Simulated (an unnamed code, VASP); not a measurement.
# AlCo in two plane-wave programs, part 2 of 2

Aim: how closely do two programs agree when they are given the same cell, functional and k mesh? The cell is taken from a series of runs on this material, whose earlier steps may have relaxed, scaled, displaced or heated it; both programs get it as it stands.

VASP 6.6.1 and the unnamed code.

So far: Set-up; the unnamed code: zone-centre phonons, PBEsol.

### 3. VASP: zone-centre phonons, PBEsol

Level of this step: PBEsol, no spin polarisation; plane waves and PAW (Al, Co) (VASP).

The same cell, functional, mesh and smearing now go to VASP, with its own data sets.

Lines of VASP's logs that name or quote its potential files are left out.

File INCAR:

```
SYSTEM = AlCo
PREC = Accurate
ENCUT = 600
EDIFF = 1E-08
NELM = 120
ISMEAR = 1
SIGMA = 0.2
LREAL = .FALSE.
ALGO = Normal
GGA = PS
NBANDS = 12
LASPH = .TRUE.
LORBIT = 11
LWAVE = .FALSE.
LCHARG = .FALSE.
ISIF = 2
IBRION = 8
GGA_COMPAT = .FALSE.
KPAR = 2
```

File POSCAR:

```
AlCo
1.0
    2.8040115045      0.0000000000      0.0000000000
    0.0000000000      2.8040115045      0.0000000000
    0.0000000000      0.0000000000      2.8786531060
Al Co
1 1
Direct
    0.0000000000      0.0000000000      0.0000000000
    0.5000000000      0.5000000000      0.5000000000
```

File KPOINTS:

```
Automatic mesh
0
Gamma
16 16 16
0 0 0
```

PAW data sets: Al and Co (PBE family, release 64).

Run with:

```console
$ mpirun -np 2 vasp_std
```

Numbers of over 12 decimals in the logs are rounded to 6 here.

Output:

```text
[banner, memory and clock lines left out]
running    2 mpi-ranks, on    1 nodes
 distrk:  each k-point on    1 cores,    2 groups
 distr:  one band on    1 cores,    1 groups

 POSCAR found type information on POSCAR AlCo
 POSCAR found :  2 types and       2 ions
|                                                                             |
|               ----> ADVICE to this user running VASP <----                  |
|                                                                             |
|     You enforced a specific xc type in the INCAR file but a different       |
|     [... a line on the potential file left out ...]
|     I HOPE YOU KNOW WHAT YOU ARE DOING!                                     |
|                                                                             |

 LDA part: xc-table for (Slater+PW92), standard interpolation
 POSCAR, INCAR and KPOINTS ok, starting setup
 FFT: planning ... GRIDC
 FFT: planning ... GRID_SOFT
 FFT: planning ... GRID
 WAVECAR not read
 entering main loop
       N       E                     dE             d eps       ncg     rms          rms(c)
DAV:   1     0.392974400551E+02    0.39297E+02   -0.58899E+03  9816   0.119E+03
DAV:   2    -0.132477810820E+02   -0.52545E+02   -0.48392E+02  9952   0.192E+02
DAV:   3    -0.149637209530E+02   -0.17159E+01   -0.16987E+01 11740   0.409E+01
DAV:   4    -0.149905783552E+02   -0.26857E-01   -0.26848E-01 11008   0.456E+00
DAV:   5    -0.149914598171E+02   -0.88146E-03   -0.88143E-03 11940   0.912E-01    0.135E+01
DAV:   6    -0.179285692269E+02   -0.29371E+01   -0.68433E+01 10824   0.113E+02    0.182E+01
DAV:   7    -0.131213315875E+02    0.48072E+01   -0.31703E+01 10908   0.718E+01    0.193E+00
DAV:   8    -0.130900722747E+02    0.31259E-01   -0.21022E-01 10544   0.371E+00    0.118E+00
DAV:   9    -0.130756668181E+02    0.14405E-01   -0.22549E-02 13044   0.189E+00    0.320E-01
DAV:  10    -0.130751354227E+02    0.53140E-03   -0.46840E-04 11172   0.176E-01    0.142E-01
DAV:  11    -0.130751129099E+02    0.22513E-04   -0.25323E-05 12092   0.481E-02    0.124E-02
DAV:  12    -0.130751120687E+02    0.84127E-06   -0.23887E-06 12984   0.167E-02    0.560E-03
DAV:  13    -0.130751120008E+02    0.67859E-07   -0.14616E-07 12680   0.396E-03    0.155E-03
DAV:  14    -0.130751120338E+02   -0.33034E-07   -0.89043E-09  7004   0.754E-04    0.440E-04
DAV:  15    -0.130751120368E+02   -0.29379E-08   -0.11684E-09  5564   0.413E-04
   1 F= -.13075112E+02 E0= -.13075230E+02  d E =0.352392E-03
 Linear response reoptimize wavefunctions to high precision
DAV:   1    -0.130751120428E+02   -0.60609E-08   -0.26142E-10  6180   0.140E-04
DAV:   2    -0.130751120428E+02    0.75033E-11   -0.43469E-11  5432   0.754E-05
 Linear response DOF=           4
 Linear response progress:
  Degree of freedom:   1/  4
       N       E                     dE             d eps       ncg     rms          rms(c)
RMM:   1    -0.586741913123E-02   -0.58674E-02    0.85050E-04 38958   0.613E-01
RMM:   2    -0.556803032489E-02    0.29939E-03   -0.13560E-04 26357   0.218E-01    0.583E-02
RMM:   3    -0.555943291810E-02    0.85974E-05   -0.10484E-04 28375   0.792E-02    0.290E-02
RMM:   4    -0.563650780247E-02   -0.77075E-04   -0.41104E-05 28394   0.475E-02    0.581E-03
RMM:   5    -0.564323255893E-02   -0.67248E-05   -0.25776E-06 29059   0.119E-02    0.225E-03
RMM:   6    -0.564492227990E-02   -0.16897E-05   -0.14138E-07 27693   0.339E-03    0.105E-03
RMM:   7    -0.564495412680E-02   -0.31847E-07   -0.23467E-08 26518   0.187E-03    0.588E-04
RMM:   8    -0.564482606556E-02    0.12806E-06   -0.56528E-09 30832   0.575E-04    0.312E-04
RMM:   9    -0.564513482664E-02   -0.30876E-06   -0.60506E-10 30950   0.162E-04    0.923E-06
RMM:  10    -0.564510147901E-02    0.33348E-07   -0.22040E-10 31251   0.516E-05    0.161E-05
RMM:  11    -0.564511835227E-02   -0.16873E-07   -0.12060E-10 30552   0.181E-05    0.343E-06
RMM:  12    -0.564511572532E-02    0.26269E-08    0.97941E-11 30974   0.816E-06    0.590E-07
 first order change of Fermi-energy   0.22977E-04
 force on displaced ion       1 direction 1 :  -7.682   0.000   0.000
 Linear response progress:
  Degree of freedom:   2/  4
       N       E                     dE             d eps       ncg     rms          rms(c)
RMM:   1    -0.633197647517E-02   -0.63320E-02    0.31862E-03 21543   0.660E-01
RMM:   2    -0.603752494737E-02    0.29445E-03   -0.80054E-05 14502   0.236E-01    0.631E-02
RMM:   3    -0.602087865060E-02    0.16646E-04   -0.13558E-04 15689   0.893E-02    0.303E-02
RMM:   4    -0.610270770026E-02   -0.81829E-04   -0.49876E-05 15703   0.520E-02    0.619E-03
RMM:   5    -0.610946584259E-02   -0.67581E-05   -0.31513E-06 15991   0.132E-02    0.240E-03
RMM:   6    -0.611095016499E-02   -0.14843E-05   -0.23855E-07 14517   0.509E-03    0.164E-03
RMM:   7    -0.611121968156E-02   -0.26952E-06   -0.43680E-08 14469   0.278E-03    0.639E-04
RMM:   8    -0.611104352442E-02    0.17616E-06   -0.14048E-08 17069   0.763E-04    0.326E-04
RMM:   9    -0.611140576328E-02   -0.36224E-06   -0.19884E-09 16829   0.194E-04    0.139E-05
RMM:  10    -0.611136738823E-02    0.38375E-07   -0.26210E-10 17307   0.630E-05    0.229E-05
RMM:  11    -0.611138148878E-02   -0.14101E-07   -0.70278E-11 17005   0.211E-05    0.980E-06
RMM:  12    -0.611138271151E-02   -0.12227E-08   -0.21576E-11 17214   0.932E-06    0.214E-06
 first order change of Fermi-energy  -0.80998E-04
 force on displaced ion       1 direction 3 :  -0.000  -0.000  -7.775
 Linear response progress:
  Degree of freedom:   3/  4
       N       E                     dE             d eps       ncg     rms          rms(c)
RMM:   1    -0.167368155395E+00   -0.16737E+00   -0.10412E-01 26125   0.259E+00
RMM:   2    -0.167178251455E+00    0.18990E-03   -0.26500E-03 26254   0.532E-01    0.167E-01
RMM:   3    -0.167081766745E+00    0.96485E-04   -0.17332E-04 27553   0.111E-01    0.100E-01
RMM:   4    -0.167425653415E+00   -0.34389E-03   -0.23163E-04 29164   0.116E-01    0.743E-03
RMM:   5    -0.167396138180E+00    0.29515E-04   -0.54196E-06 30028   0.244E-02    0.559E-03
RMM:   6    -0.167382395984E+00    0.13742E-04   -0.32015E-07 27225   0.659E-03    0.439E-03
RMM:   7    -0.167341925375E+00    0.40471E-04   -0.14211E-07 25189   0.510E-03    0.288E-04
RMM:   8    -0.167339167190E+00    0.27582E-05   -0.29866E-08 31179   0.162E-03    0.276E-04
RMM:   9    -0.167340813220E+00   -0.16460E-05   -0.44765E-09 30679   0.478E-04    0.550E-05
RMM:  10    -0.167341050569E+00   -0.23735E-06   -0.14752E-09 32546   0.152E-04    0.243E-05
RMM:  11    -0.167341096846E+00   -0.46277E-07   -0.12514E-09 31655   0.578E-05    0.323E-06
RMM:  12    -0.167341126157E+00   -0.29311E-07   -0.12407E-09 32628   0.292E-05    0.129E-06
RMM:  13    -0.167341120690E+00    0.54675E-08   -0.12355E-09 29824   0.200E-05    0.553E-07
 first order change of Fermi-energy   0.12939E-02
 force on displaced ion       2 direction 1 :  -7.672   0.000   0.000
 Linear response progress:
  Degree of freedom:   4/  4
       N       E                     dE             d eps       ncg     rms          rms(c)
RMM:   1    -0.168574992989E+00   -0.16857E+00   -0.10641E-01 14529   0.258E+00
RMM:   2    -0.168097799653E+00    0.47719E-03   -0.26223E-03 14553   0.536E-01    0.166E-01
RMM:   3    -0.168054930037E+00    0.42870E-04   -0.17631E-04 15200   0.109E-01    0.990E-02
RMM:   4    -0.168447518204E+00   -0.39259E-03   -0.20606E-04 16195   0.108E-01    0.784E-03
RMM:   5    -0.168417974385E+00    0.29544E-04   -0.57243E-06 16471   0.255E-02    0.670E-03
RMM:   6    -0.168405947398E+00    0.12027E-04   -0.70779E-07 14447   0.103E-02    0.395E-03
RMM:   7    -0.168368307816E+00    0.37640E-04   -0.18130E-07 16560   0.407E-03    0.239E-04
RMM:   8    -0.168365945811E+00    0.23620E-05   -0.61355E-09 17412   0.764E-04    0.898E-05
RMM:   9    -0.168365395263E+00    0.55055E-06   -0.18150E-09 17373   0.201E-04    0.296E-05
RMM:  10    -0.168365377897E+00    0.17366E-07   -0.46862E-10 17549   0.807E-05    0.113E-05
RMM:  11    -0.168365418800E+00   -0.40903E-07   -0.76874E-10 17134   0.421E-05    0.187E-06
RMM:  12    -0.168365415154E+00    0.36462E-08   -0.72373E-10 17931   0.243E-05    0.118E-06
 first order change of Fermi-energy   0.37631E-02
 force on displaced ion       2 direction 3 :   0.000   0.000  -7.778
 Linear response finished
```

From OUTCAR (step 3):

```text
ion  position               nearest neighbor table
   1  0.000  0.000  0.000-   2 2.45   2 2.45   2 2.45   2 2.45   2 2.45   2 2.45   2 2.45   2 2.45

  LATTYP: Found a simple tetragonal cell.
 ALAT       =     2.8040115045
 C/A-ratio  =     1.0266195775

 Subroutine GETGRP returns: Found 16 space group operations
 (whereof 16 operations were pure point group operations)

The static configuration has the point symmetry D_4h.

 Found    405 irreducible k-points:

   k-points           NKPTS =    405   k-points in BZ     NKDIM =    405   number of bands    NBANDS=     12

   dimension x,y,z NGX =    24 NGY =   24 NGZ =   24
   dimension x,y,z NGXF=    48 NGYF=   48 NGZF=   48

   ENCUT  =  600.0 eV  44.10 Ry    6.64 a.u.   5.60  5.60  5.75*2*pi/ulx,y,z

   NELECT =      12.0000    total number of electrons

 k-points in reciprocal lattice and weights: Automatic mesh
   0.00000000  0.00000000  0.00000000       0.000
   0.06250000  0.00000000  0.00000000       0.001
   0.12500000  0.00000000  0.00000000       0.001
   0.18750000  0.00000000  0.00000000       0.001
   0.25000000  0.00000000  0.00000000       0.001
   0.31250000  0.00000000  0.00000000       0.001
   0.37500000  0.00000000  0.00000000       0.001
   0.43750000  0.00000000  0.00000000       0.001
   0.50000000  0.00000000  0.00000000       0.000
[...]
0.50000000  0.43750000  0.50000000       0.001
   0.50000000  0.50000000  0.50000000       0.000

 average (electrostatic) potential at core
       1 -68.6139       2 -77.3436

  Total        0.0110673      0.0110673     -0.4930551      0.0000000     -0.0000000      0.0000000
  in kB        0.7834386      0.7834386    -34.9025472      0.0000000     -0.0000000      0.0000000
  external PRESSURE =     -11.1118900 kB  Pullay stress =       0.0000000 kB

  energy-cutoff  :      600.00
  volume of cell :       22.63
      direct lattice vectors                 reciprocal lattice vectors
     2.804011505  0.000000000  0.000000000     0.356631918  0.000000000  0.000000000
     0.000000000  2.804011505  0.000000000     0.000000000  0.356631918  0.000000000
     0.000000000  0.000000000  2.878653106     0.000000000  0.000000000  0.347384684

 POSITION                                       TOTAL-FORCE (eV/Angst)
 -----------------------------------------------------------------------------------
      0.00000      0.00000      0.00000         0.000000      0.000000      0.000000
      1.40201      1.40201      1.43933         0.000000      0.000000      0.000000
 -----------------------------------------------------------------------------------
    total drift:                                0.000000      0.000000     -0.000000

 Eigenvectors and eigenvalues of the dynamical matrix
 ----------------------------------------------------

   1 f  =   10.133071 THz    63.667961 2PiTHz  338.002855 cm-1    41.906994 meV
             X         Y         Z           dx          dy          dz
      0.000000  0.000000  0.000000     0.000000   -0.000000   -0.828167
      1.402006  1.402006  1.439327     0.000000    0.000000    0.560482

   2 f  =   10.069910 THz    63.271109 2PiTHz  335.896035 cm-1    41.645782 meV
             X         Y         Z           dx          dy          dz
      0.000000  0.000000  0.000000    -0.000000    0.828390   -0.000000
      1.402006  1.402006  1.439327    -0.000000   -0.560151    0.000000

   3 f  =   10.069910 THz    63.271109 2PiTHz  335.896035 cm-1    41.645782 meV
             X         Y         Z           dx          dy          dz
      0.000000  0.000000  0.000000     0.828390    0.000000   -0.000000
      1.402006  1.402006  1.439327    -0.560151    0.000000    0.000000

   4 f/i=    0.001020 THz     0.006410 2PiTHz    0.034028 cm-1     0.004219 meV
             X         Y         Z           dx          dy          dz
      0.000000  0.000000  0.000000     0.000000   -0.000000   -0.560482
      1.402006  1.402006  1.439327     0.000000    0.000000   -0.828167

   5 f/i=    0.003006 THz     0.018884 2PiTHz    0.100253 cm-1     0.012430 meV
             X         Y         Z           dx          dy          dz
      0.000000  0.000000  0.000000    -0.560151   -0.000000    0.000000
      1.402006  1.402006  1.439327    -0.828390   -0.000000    0.000000

   6 f/i=    0.003006 THz     0.018884 2PiTHz    0.100253 cm-1     0.012430 meV
             X         Y         Z           dx          dy          dz
      0.000000  0.000000  0.000000     0.000000   -0.560151    0.000000
      1.402006  1.402006  1.439327     0.000000   -0.828390    0.000000

 ELASTIC MODULI CONTR FROM IONIC RELAXATION (kBar)
 Direction    XX          YY          ZZ          XY          YZ          ZX
 --------------------------------------------------------------------------------
 XX           0.0000      0.0000      0.0000      0.0000      0.0000      0.0000
 YY           0.0000      0.0000      0.0000      0.0000      0.0000      0.0000
 ZZ           0.0000      0.0000      0.0000      0.0000      0.0000      0.0000
 XY           0.0000      0.0000      0.0000      0.0000      0.0000      0.0000
 YZ           0.0000      0.0000      0.0000      0.0000      0.0000      0.0000
 ZX           0.0000      0.0000      0.0000      0.0000      0.0000      0.0000
 --------------------------------------------------------------------------------
```

This run has no spin polarisation, so a moment on Co, if there is one, isn't seen.

### 4. Differences

Known differences besides the potentials themselves: the data sets hold 20 valence electrons in the unnamed code (on its PAW soft_1 files) and 12 in VASP; the cutoff is 420 eV in the unnamed code and 600 eV in VASP; the unnamed code makes its cores anew for this functional, VASP keeps those of its PBE data sets. Total energies have different zeros and are not compared.

Compared:

```
                  quantity  unnamed  VASP  difference
optical mode 1 to 2 (cm⁻¹)   334.7  335.9     -0.34 %
     optical mode 3 (cm⁻¹)   336.6  338.0     -0.42 %
```

Modes are paired by rising frequency, not by their patterns, so a pair may set unlike modes beside each other; they are those without the splitting of longitudinal modes.

### 5. Outcome

| Property | Result |
| --- | --- |
| r.m.s. difference of the optical zone-centre modes, each program's sorted by frequency (zone-centre phonons, PBEsol) | 1.3 cm⁻¹ |

**Reading.** The r.m.s. difference of the optical zone-centre modes, each program's sorted by frequency is 1.3 cm⁻¹ (zone-centre phonons, PBEsol). The data sets hold unlike numbers of valence electrons (20 in the unnamed code and 12 in VASP), so part of the differences may come from the potentials. Such differences can come from data sets, numerical settings and the points named under the comparisons, not from the functional's error against experiment.

[Lines on the potential files, build, host, timing and source positions are cut from VASP's logs without a mark.]

[Logs are printed without paths, hosts, clocks, repeated set-up lines and the standing remarks that a program may print on its own settings, such as how far it seeks lower states.]

[Hosts, paths, dates, database ids (printed as entryN), source tags and the programs' standing remarks are cut or masked in the printed files.]

[VASP runs that did not converge can be left out without a line of their own.]
